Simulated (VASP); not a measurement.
# LaSb under changes of volume

One of the cells (35.308 Å³/atom); the others are scaled copies at fixed shape and fractional positions:

```xyz
2
Lattice="0.0000 3.2806 3.2806 3.2806 0.0000 3.2806 3.2806 3.2806 0.0000" Properties=species:S:1:pos:R:3 pbc="T T T"
La    0.0000    0.0000    0.0000
Sb    3.2806    3.2806    3.2806
```

```yaml
Program: VASP 6.6.1
Functional: r2SCAN
Potentials_or_basis: VASP PAW PBE potentials, release 64 (La, Sb)
Cutoff: 520 eV
k_mesh: 6 × 6 × 6
Occupations: fermi-dirac, width 0.05 eV
Spin: no spin polarisation
```

| volume (Å³/atom) | energy over the lowest point (meV/atom) | pressure (GPa) |
| --- | --- | --- |
| 33.895 | 10.41 | 2.4 |
| 34.601 | ? | ? |
| 35.308 | 0.00 | 0.0 |
| 36.014 | 2.40 | -1.1 |
| 36.720 | 9.17 | -2.0 |

What does the run at 34.601 Å³/atom give?

Energy over the lowest point 2.49 meV/atom; pressure 1.2 GPa.

Worked out: A Birch-Murnaghan fit of order 2 (a polynomial in V^(-2/3)) to the other rows has its minimum at 35.31 Å³/atom with B0 = V·E''(V) = 55 GPa. It gives 2.51 meV/atom at 34.601 Å³/atom, against the run's 2.49, and -dE/dV = 1.2 GPa, against 1.2.

Energies are extrapolated to zero smearing.

Caveats: the PAW data sets were made with another functional, which shifts forces and pressure a little.

Cost: 5 timed runs behind this (r2SCAN equation of state; inputs of 2 atoms) took 1.8 to 2.6 min of wall time each (median 1.9 min), on one MPI rank of Intel Xeon Platinum 8259CL (Skylake/Cascade Lake). Launch command: `mpirun -np 1 vasp_std > vasp.out`. The hosts were shared, so the times are rough.
